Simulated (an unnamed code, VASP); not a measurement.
# CaSe in two plane-wave programs

Wanted: the spread between two codes on one cell, functional and k mesh. The cell is taken from a series of runs on this material, whose earlier steps may have relaxed, scaled, displaced or heated it; both programs get it as it stands.

Method: plane waves, with VASP 6.6.1 beside it; PBEsol, in the unnamed code.

## (1) Starting point

It takes space group Fm-3m (No. 225, cubic). Conventional cell: a = 5.791 Å, b = 5.791 Å, c = 5.791 Å, α = 90.00°, β = 90.00°, γ = 90.00°. Nearest to Se lie 6 Ca at 2.90 Å. Nearest to Ca lie 6 Se at 2.90 Å. Farther neighbours and most contacts between anions are not listed.

Structure file:

```xyz
2
Lattice="0.0000 2.8957 2.8957 2.8957 0.0000 2.8957 2.8957 2.8957 0.0000" Properties=species:S:1:pos:R:3 pbc="T T T"
Se    2.8957    2.8957    2.8957
Ca    0.0000    0.0000    0.0000
```

## (2) VASP: single point, PBEsol, pair 1

A single point takes one fixed geometry, so differences don't come from the geometry; what else differs is listed under the comparison.

Lines of VASP's logs that name or quote its potential files are left out.

Contents of INCAR:

```
SYSTEM = CaSe
PREC = Accurate
ENCUT = 400
EDIFF = 1E-06
NELM = 120
ISMEAR = 0
SIGMA = 0.01
LREAL = .FALSE.
ALGO = Normal
GGA = PS
NBANDS = 14
LORBIT = 11
LWAVE = .FALSE.
LCHARG = .FALSE.
ISIF = 2
LASPH = .TRUE.
GGA_COMPAT = .FALSE.
EFERMI = MIDGAP
KPAR = 2
```

Contents of POSCAR:

```
CaSe
1.0
    0.0000000000      2.8956565374      2.8956565374
    2.8956565374      0.0000000000      2.8956565374
    2.8956565374      2.8956565374      0.0000000000
Se Ca
1 1
Direct
    0.5000000000      0.5000000000      0.5000000000
    0.0000000000      0.0000000000      0.0000000000
```

Contents of KPOINTS:

```
Automatic mesh
0
Gamma
7 7 7
0 0 0
```

PAW data sets: Se and Ca_sv (PBE family, release 64).

Started as:

```
> mpirun -np 2 vasp_std
```

Numbers of over 12 decimals in the logs are rounded to 6 here.

The log of the run:

```text
[banner, memory and clock lines left out]
running    2 mpi-ranks, on    1 nodes
 distrk:  each k-point on    1 cores,    2 groups
 distr:  one band on    1 cores,    1 groups

 POSCAR found type information on POSCAR SeCa
 POSCAR found :  2 types and       2 ions
|                                                                             |
|               ----> ADVICE to this user running VASP <----                  |
|                                                                             |
|     You enforced a specific xc type in the INCAR file but a different       |
|     [... a line on the potential file left out ...]
|     I HOPE YOU KNOW WHAT YOU ARE DOING!                                     |
|                                                                             |

 LDA part: xc-table for (Slater+PW92), standard interpolation
 POSCAR, INCAR and KPOINTS ok, starting setup
 FFT: planning ... GRIDC
 FFT: planning ... GRID_SOFT
 FFT: planning ... GRID
 WAVECAR not read
 entering main loop
       N       E                     dE             d eps       ncg     rms          rms(c)
DAV:   1     0.949775993522E+02    0.94978E+02   -0.65803E+03   560   0.874E+02
DAV:   2    -0.591243703171E+01   -0.10089E+03   -0.95317E+02   680   0.232E+02
DAV:   3    -0.998474982801E+01   -0.40723E+01   -0.40305E+01   762   0.453E+01
DAV:   4    -0.101998997174E+02   -0.21515E+00   -0.21508E+00   762   0.908E+00
DAV:   5    -0.102017907396E+02   -0.18910E-02   -0.18908E-02   716   0.966E-01    0.429E+00
DAV:   6    -0.100739896840E+02    0.12780E+00   -0.17450E-01   644   0.229E+00    0.254E+00
DAV:   7    -0.100552911960E+02    0.18698E-01   -0.84137E-02   750   0.194E+00    0.694E-01
DAV:   8    -0.100555844812E+02   -0.29329E-03   -0.78942E-03   668   0.737E-01    0.802E-02
DAV:   9    -0.100556705120E+02   -0.86031E-04   -0.49173E-04   756   0.228E-01    0.446E-02
DAV:  10    -0.100556949607E+02   -0.24449E-04   -0.69665E-05   658   0.525E-02    0.141E-02
DAV:  11    -0.100556974204E+02   -0.24598E-05   -0.26054E-05   674   0.528E-02    0.487E-03
DAV:  12    -0.100556971655E+02    0.25496E-06   -0.98113E-07   494   0.918E-03
   1 F= -.10055697E+02 E0= -.10055697E+02  d E =0.000000E+00
```

Parts of OUTCAR (step 2):

```text
ion  position               nearest neighbor table
   1  0.500  0.500  0.500-   2 2.90   2 2.90   2 2.90   2 2.90   2 2.90   2 2.90
   2  0.000  0.000  0.000-   1 2.90   1 2.90   1 2.90   1 2.90   1 2.90   1 2.90

  LATTYP: Found a face centered cubic cell.
 ALAT       =     5.7913130748

 Subroutine GETGRP returns: Found 48 space group operations
 (whereof 48 operations were pure point group operations)

The static configuration has the point symmetry O_h .

 Found     20 irreducible k-points:

   k-points           NKPTS =     20   k-points in BZ     NKDIM =     20   number of bands    NBANDS=     14

   dimension x,y,z NGX =    28 NGY =   28 NGZ =   28
   dimension x,y,z NGXF=    56 NGYF=   56 NGZF=   56

   ENCUT  =  400.0 eV  29.40 Ry    5.42 a.u.   6.68  6.68  6.68*2*pi/ulx,y,z

   NELECT =      16.0000    total number of electrons

 k-points in reciprocal lattice and weights: Automatic mesh
   0.00000000  0.00000000  0.00000000       0.003
   0.14285714  0.00000000  0.00000000       0.023
   0.28571429  0.00000000  0.00000000       0.023
   0.42857143  0.00000000  0.00000000       0.023
   0.14285714  0.14285714  0.00000000       0.017
   0.28571429  0.14285714  0.00000000       0.070
   0.42857143  0.14285714  0.00000000       0.070
  -0.42857143  0.14285714  0.00000000       0.070
  -0.28571429  0.14285714  0.00000000       0.070
[...]
-0.42857143  0.42857143  0.14285714       0.070
  -0.28571429  0.42857143  0.14285714       0.070

 average (electrostatic) potential at core
       1 -53.7140       2 -45.3299

 E-fermi :   3.7099

 k-point     1 :       0.0000    0.0000    0.0000
  band No.  band energies     occupation
    ...
      4     -17.6456      2.00000
      5      -9.2587      2.00000
      6       2.7992      2.00000
      7       2.7992      2.00000
      8       2.7992      2.00000
      9       6.3322      0.00000
     10       6.4074      0.00000
     11       6.4074      0.00000
     12       6.4074      0.00000
     13       7.0752      0.00000
    ...

 k-point     2 :       0.1429    0.0000    0.0000
  band No.  band energies     occupation
    ...
      4     -17.6475      2.00000
      5      -9.1150      2.00000
      6       1.7677      2.00000
      7       2.4475      2.00000
      8       2.4475      2.00000
      9       6.3734      0.00000
     10       6.7073      0.00000
     11       6.7073      0.00000
     12       7.5311      0.00000
     13       7.6661      0.00000
    ...

 k-point     3 :       0.2857    0.0000    0.0000
  band No.  band energies     occupation
    ...
      4     -17.6518      2.00000
      5      -8.7699      2.00000
      6       0.2707      2.00000
      7       1.8571      2.00000
      8       1.8571      2.00000
      9       6.5440      0.00000
     10       7.4225      0.00000
     11       7.4225      0.00000
     12       9.0031      0.00000
     13       9.0031      0.00000
    ...

  Total        0.7483141      0.7483141      0.7483141     -0.0000000      0.0000000      0.0000000
  in kB       24.6901288     24.6901288     24.6901288     -0.0000000      0.0000000      0.0000000
  external PRESSURE =      24.6901288 kB  Pullay stress =       0.0000000 kB

  energy-cutoff  :      400.00
  volume of cell :       48.56
      direct lattice vectors                 reciprocal lattice vectors
     0.000000000  2.895656537  2.895656537    -0.172672412  0.172672412  0.172672412
     2.895656537  0.000000000  2.895656537     0.172672412 -0.172672412  0.172672412
     2.895656537  2.895656537  0.000000000     0.172672412  0.172672412 -0.172672412

 POSITION                                       TOTAL-FORCE (eV/Angst)
 -----------------------------------------------------------------------------------
      2.89566      2.89566      2.89566        -0.000000      0.000000     -0.000000
      0.00000      0.00000      0.00000         0.000000     -0.000000      0.000000
 -----------------------------------------------------------------------------------
    total drift:                                0.000000      0.000000      0.000000

  FREE ENERGIE OF THE ION-ELECTRON SYSTEM (eV)
  ---------------------------------------------------
  free  energy   TOTEN  =       -10.0556971655 eV

  energy  without entropy=      -10.0556971655  energy(sigma->0) =      -10.05569717

 total charge
# of ion       s       p       d       tot
------------------------------------------
    1        1.433   2.505   0.006   3.945
    2        2.037   5.856   0.269   8.162
--------------------------------------------------
tot          3.470   8.362   0.276  12.107

[... 3 further parts left out ...]
```

The run ends at a pressure of 2.47 GPa.

## (3) the unnamed code: single point, PBEsol, pair 1

The unnamed code runs on its default PAW (the set named soft_2) files.

The same cell, functional and mesh now go to the unnamed code, which takes its cutoff from its data sets.

Contents of input.yaml:

```yaml
crystal:
  lattice:
    - [0.0, 2.8956565374, 2.8956565374]
    - [2.8956565374, 0.0, 2.8956565374]
    - [2.8956565374, 2.8956565374, 0.0]
  atoms:
    - { symbol: Se, position: [0.5, 0.5, 0.5] }
    - { symbol: Ca, position: [0.0, 0.0, 0.0] }
kpoints:
  mp_grid: { grid: [7, 7, 7] }
scf:
  occupations: { method: fixed }
hamiltonian:
  xc: pbesol
  pseudopotentials: { kind: paw }
output:
  optics:
    e_range: [0, 14]
    de: 0.05
    sigma: 0.1
    nscf_kmesh: { grid: [8, 8, 8] }
    bands: { spectra_wanted_up_to: 14 }
```

Started as:

```
> dft run input.yaml --threads 4 --pin off --max-ram 8192MiB --backend cpu --events-out ev --progress --plain --runs-dir out
```

The log of the run:

```text
Engine: dft, x86_64-unknown-linux-gnu
Pseudopotentials: kind: paw
Pseudopotential: Se, paw, valence charge 16, recommended cutoff 420 eV (normal), Se.paw
Pseudopotential: Ca, paw, valence charge 10, recommended cutoff 420 eV (normal), Ca.paw
Functional definition: PBEsol
  exchange = pbesol_x
  correlation = pbesol_c
Crystal: 2 atoms, lattice volume = 48.559 Å³
Basis set: ecut = 420 eV, 941 PW (Γ)
Bands: 17, of which v1, the nominal top of the filled ones, is band 13 counted from 1 (12 counted from 0)
Symmetry: 48 space group operations
Space group: Fm-3m (ITA 225), of the structure as read, at distance tolerance 3.6e-5 Å
k-points: 20 of 343
Non-local potential: Se, projectors of the file, l = 0: 2, l = 1: 2, l = 2: 3, l = 3: 1
Non-local potential: Ca, projectors of the file, l = 0: 3, l = 1: 2, l = 2: 2
PAW form: soft (Blöchl's): semilocal exchange-correlation on the pseudo side does not see the compensation charge
PAW frozen core: Se, regenerated for the run's functional, and the local potential with it (the file was generated under x = pbe(κ = 0.804, μ = 0.219515), c = pbe(β = 0.066725))
PAW frozen core: Ca, regenerated for the run's functional, and the local potential with it (the file was generated under x = pbe(κ = 0.804, μ = 0.219515), c = pbe(β = 0.066725))
PAW one-centre angular grid: Se, 590 points (default); XC on 64 Gauss nodes
PAW one-centre angular grid: Ca, 110 points (default); XC on 64 Gauss nodes
Initial density: superposition of atomic densities (neutral atoms: chi_scale 0, normalization atom), corrected by the library's trained network
Initial wavefunctions: pseudopotential atomic-orbital guess
Functional: x = pbesol(κ = 0.804, μ = 0.123457), c = pbesol(β = 0.046)
SCF iter   1: F=—  HF=-7222.028237 eV  |F-HF|=—  |Δ(HF+E_count)|=         —  Δρ=2.82e-3  dr2=4.81e-3  ethr=1.77e-3  ⟨swp⟩=4.5  Hψ=1620  notcnv=0  defer=13
preconditioner: auto → none  [insulator: Δε(μ)=1.799 eV  Ē_g=9.121 eV  n_scr=14 (ndim 8)  ℏωp=15.1 eV  f_vac=0.000  ε∞_Penn≈3.7]
SCF iter   2: F=—  HF=-7222.026374 eV  |F-HF|=—  |Δ(HF+E_count)|=   1.86e-3  Δρ=1.03e-3  dr2=3.40e-4  ethr=1.85e-5  ⟨swp⟩=2.8  Hψ=785  notcnv=0  defer=35
SCF iter   3: F=—  HF=-7222.026401 eV  |F-HF|=—  |Δ(HF+E_count)|=   2.63e-5  Δρ=3.63e-4  dr2=3.54e-5  ethr=1.31e-6  ⟨swp⟩=3.0  Hψ=564  notcnv=0  defer=35
SCF iter   4: F=—  HF=-7222.026412 eV  |F-HF|=—  |Δ(HF+E_count)|=   1.14e-5  Δρ=7.25e-5  dr2=1.57e-6  ethr=1.36e-7  ⟨swp⟩=2.0  Hψ=402  notcnv=0  defer=1
SCF iter   5: F=—  HF=-7222.026412 eV  |F-HF|=—  |Δ(HF+E_count)|=   1.01e-7  Δρ=1.32e-5  dr2=1.45e-7  ethr=6.03e-9  ⟨swp⟩=2.5  Hψ=595  notcnv=0
SCF iter   6: F=—  HF=-7222.026412 eV  |F-HF|=—  |Δ(HF+E_count)|=   4.30e-8  Δρ=3.04e-6  dr2=2.93e-9  ethr=5.60e-10  ⟨swp⟩=2.2  Hψ=438  notcnv=0
SCF iter   7: F=—  HF=-7222.026412 eV  |F-HF|=—  |Δ(HF+E_count)|=   1.67e-9  Δρ=6.06e-7  dr2=3.37e-10  ethr=1.13e-11  ⟨swp⟩=2.9  Hψ=584  notcnv=0
SCF iter   8: F=—  HF=-7222.026412 eV  |F-HF|=—  |Δ(HF+E_count)|=  1.36e-10  Δρ=1.66e-7  dr2=2.84e-11  ethr=1.30e-12  ⟨swp⟩=2.9  Hψ=598  notcnv=0
SCF iter   9: F=-7222.026412 eV  HF=-7222.026412 eV  |F-HF|=1.82e-12  |Δ(HF+E_count)|=  9.09e-12  Δρ=1.83e-8  dr2=3.01e-13  ethr=1.00e-12  ⟨swp⟩=4.2  Hψ=1269  notcnv=0
SCF 1 converged in 9 iterations: F = -7222.026412 eV  dr2 = 3.01e-13
  greatest PAW one-centre occupation: 1.000 electrons in one spin orbital (limit 2), on the Se atom at site 0 (counted from 0), in its partial waves of l = 2
NSCF: frozen V_eff on 29 k-points
output.optics: what the bands over the 30 summed would add to eps1, eps2 and the energy-loss function is held between a lower and an upper bound (7 Lanczos steps). eps1, eps2 and their loss function (loss_summed_bands) are given on every row as the summed bands alone make them. Along an axis, on a row where the two bounds hold the loss function to about 1 % of the greater of itself and 0.5 % of |1/eps|, its cell (loss_completed) is given, with the completed eps1 and eps2 that it is formed of (a cell that is left empty reads nan in the table and null in the record). The two bounds hold it so along every axis on all 281 rows up to 14.000 eV. [rest of the remark cut]
SCF converged after 9 iterations
Free energy (F): -7222.026412 eV
Harris-Foulkes:  -7222.026412 eV  (|F-HF|=1.82e-12)
Internal energy: -7222.026412 eV  (E = F + TS)
E sigma→0 (E₀):  -7222.026412 eV
Fermi energy:    7.728223 eV
--- Per-component energies (eV) ---
  E_band       = -494.214272
  E_kinetic    = 399.915171
  E_local      = -3123.847678  (includes V_loc(G=0)·N_el)
  E_nonlocal   = -529.197197
  E_hartree    = 1437.861293
  E_xc         = -241.273270
  E_vxc        = -271.230295  (∫ρ·V_xc dr)
  E_paw        = -2703.903564  (= ΣΔE_a)
  E_vpaw       = 154.423760  (= ΣTr[D̂ρ^β])
  E_aug_tail   = -0.000611  (compensation charges beyond the density's cutoff)
  E_ewald      = -2462.707802
  E_core_change = 1.127245  (= ΣΔE_core)
  E_smearing   = -0.000000  (= −TS)
  E_closure    = -0.000000  (closes the sum)
  Σ components = -7222.026412   (vs F -7222.026412, Δ=0.00e0)
--- Band table (eV; the first three rows and the last of 20) ---
  k-point 0: bands = [... 9 lower, -4.3280, 7.7282, 7.7282, 7.7282, 11.2653, 11.3475, 11.3475, 11.3475]
  k-point 1: bands = [... 9 lower, -4.1855, 6.7004, 7.3796, 7.3796, 11.3115, 11.6462, 11.6462, 12.4634]
  k-point 2: bands = [... 9 lower, -3.8432, 5.2078, 6.7932, 6.7932, 11.4804, 12.3590, 12.3590, 13.9345]
  k-point 19: bands = [... 9 lower, -3.5500, 5.3888, 5.4587, 6.1893, 11.6549, 12.6479, 13.3305, 13.7822]
```

The job ended after 4.7 s (4 threads of AMD EPYC 7B13 (Zen 3), shared host; peak memory 0.67 GiB).

## (4) Comparison

Known differences besides the potentials themselves: fixed occupations in the unnamed code, narrow Gaussian smearing in VASP; the data sets hold 26 valence electrons in the unnamed code (on its default PAW (the set named soft_2) files) and 16 in VASP; the cutoff is 420 eV in the unnamed code and 400 eV in VASP; the unnamed code makes its cores anew for this functional, VASP keeps those of its PBE data sets. Total energies have different zeros and are not compared.

Both answers:

```
              quantity  unnamed  VASP  difference
gap on the k mesh (eV)   1.836  1.821      +0.015
```

A gap on the mesh is an upper bound, since the band edges may lie between its points.

## (5) the unnamed code: single point, PBEsol, pair 2

With cell and atoms fixed, the geometry can't cause a difference; cores, projectors, grids and the points listed under the comparison can. The cell compared in this pair holds 49.59 Å³, against 48.56 Å³ for the pair before.

The cell is taken from a series of runs on this material, whose earlier steps may have relaxed, scaled, displaced or heated it; both programs get it as it stands.

input.yaml, the sections that differ from step 3:

```yaml
crystal:
  lattice:
    - [0.0, 2.9160491567, 2.9160491567]
    - [2.9160491567, 0.0, 2.9160491567]
    - [2.9160491567, 2.9160491567, 0.0]
  atoms:
    - { symbol: Se, position: [0.5, 0.5, 0.5] }
    - { symbol: Ca, position: [0.0, 0.0, 0.0] }
# kpoints, scf, hamiltonian, output: as in step 3
```

The log of the run:

```text
[...]
Crystal: 2 atoms, lattice volume = 49.592 Å³
Basis set: ecut = 420 eV, 941 PW (Γ)
Bands: 17, of which v1, the nominal top of the filled ones, is band 13 counted from 1 (12 counted from 0)
Symmetry: 48 space group operations
[...]
k-points: 20 of 343
[...]
Fermi energy:    7.470756 eV
[...]
--- Band table (eV; the first three rows and the last of 20) ---
  k-point 0: bands = [... 9 lower, -4.5063, 7.4708, 7.4708, 7.4708, 10.8879, 11.1054, 11.1054, 11.1054]
  k-point 1: bands = [... 9 lower, -4.3714, 6.4633, 7.1374, 7.1374, 11.0423, 11.3958, 11.3958, 12.0959]
  k-point 2: bands = [... 9 lower, -4.0477, 5.0061, 6.5722, 6.5722, 11.2101, 12.0890, 12.0890, 13.6053]
  k-point 19: bands = [... 9 lower, -3.7639, 5.1884, 5.2527, 5.9747, 11.3961, 12.3639, 13.0106, 13.4452]
[key lines of the parts left out:]
SCF converged after 9 iterations
Free energy (F): -7222.036837 eV
```

Elapsed: 4.6 s, on 4 threads of AMD EPYC 7B13 (Zen 3), shared host; peak memory 0.69 GiB.

## (6) VASP: single point, PBEsol, pair 2

The same cell, functional and mesh now go to VASP, with its own data sets.

INCAR is that of step 2.

Contents of POSCAR:

```
CaSe
1.0
    0.0000000000      2.9160491567      2.9160491567
    2.9160491567      0.0000000000      2.9160491567
    2.9160491567      2.9160491567      0.0000000000
Se Ca
1 1
Direct
    0.5000000000      0.5000000000      0.5000000000
    0.0000000000      0.0000000000      0.0000000000
```

KPOINTS is that of step 2.

Started as:

```
> mpirun -np 2 vasp_std
```

The log of the run:

```text
[banner, memory and clock lines left out]
running    2 mpi-ranks, on    1 nodes
[...]
[... a notice as in an earlier step ...]

 LDA part: xc-table for (Slater+PW92), standard interpolation
 POSCAR, INCAR and KPOINTS ok, starting setup
[...]
entering main loop
       N       E                     dE             d eps       ncg     rms          rms(c)
DAV:   1     0.906231846856E+02    0.90623E+02   -0.65815E+03   560   0.880E+02
DAV:   2    -0.629622390883E+01   -0.96919E+02   -0.92493E+02   698   0.228E+02
DAV:   3    -0.100426186222E+02   -0.37464E+01   -0.37158E+01   728   0.443E+01
DAV:   4    -0.102137538550E+02   -0.17114E+00   -0.17101E+00   764   0.805E+00
[...]
DAV:  10    -0.100678933533E+02   -0.25920E-04   -0.77278E-05   664   0.552E-02    0.145E-02
DAV:  11    -0.100678951527E+02   -0.17995E-05   -0.29351E-05   662   0.548E-02    0.525E-03
DAV:  12    -0.100678948442E+02    0.30847E-06   -0.12090E-06   530   0.969E-03
   1 F= -.10067895E+02 E0= -.10067895E+02  d E =0.000000E+00
```

Hardware: 2 MPI ranks of Intel Xeon Platinum 8375C at 2.90GHz (Ice Lake), shared host.

Parts of OUTCAR (step 6):

```text
  Total        0.3771707      0.3771707      0.3771707      0.0000000      0.0000000     -0.0000000
  in kB       12.1852386     12.1852386     12.1852386      0.0000000      0.0000000     -0.0000000
  external PRESSURE =      12.1852386 kB  Pullay stress =       0.0000000 kB

 POSITION                                       TOTAL-FORCE (eV/Angst)
 -----------------------------------------------------------------------------------
      2.91605      2.91605      2.91605         0.000000     -0.000000     -0.000000
      0.00000      0.00000      0.00000        -0.000000      0.000000      0.000000
 -----------------------------------------------------------------------------------
    total drift:                                0.000000      0.000000      0.000000

  FREE ENERGIE OF THE ION-ELECTRON SYSTEM (eV)
  ---------------------------------------------------
  free  energy   TOTEN  =       -10.0678948442 eV

  energy  without entropy=      -10.0678948442  energy(sigma->0) =      -10.06789484

[... 1 part as in an earlier step ...]

[... 2 further parts left out ...]
[key lines of the parts left out:]
E-fermi :   3.5842
```

The run ends at a pressure of 1.22 GPa.

(Continued in part 2 of 2.)

[Lines on the potential files, build, host, timing and source positions are cut from VASP's logs without a mark.]

[Logs are printed without paths, hosts, clocks, repeated set-up lines and the standing remarks that a program may print on its own settings, such as how far it seeks lower states.]

[Hosts, paths, dates, database ids (printed as entryN), source tags and the programs' standing remarks are cut or masked in the printed files.]

[VASP runs that did not converge can be left out without a line of their own.]
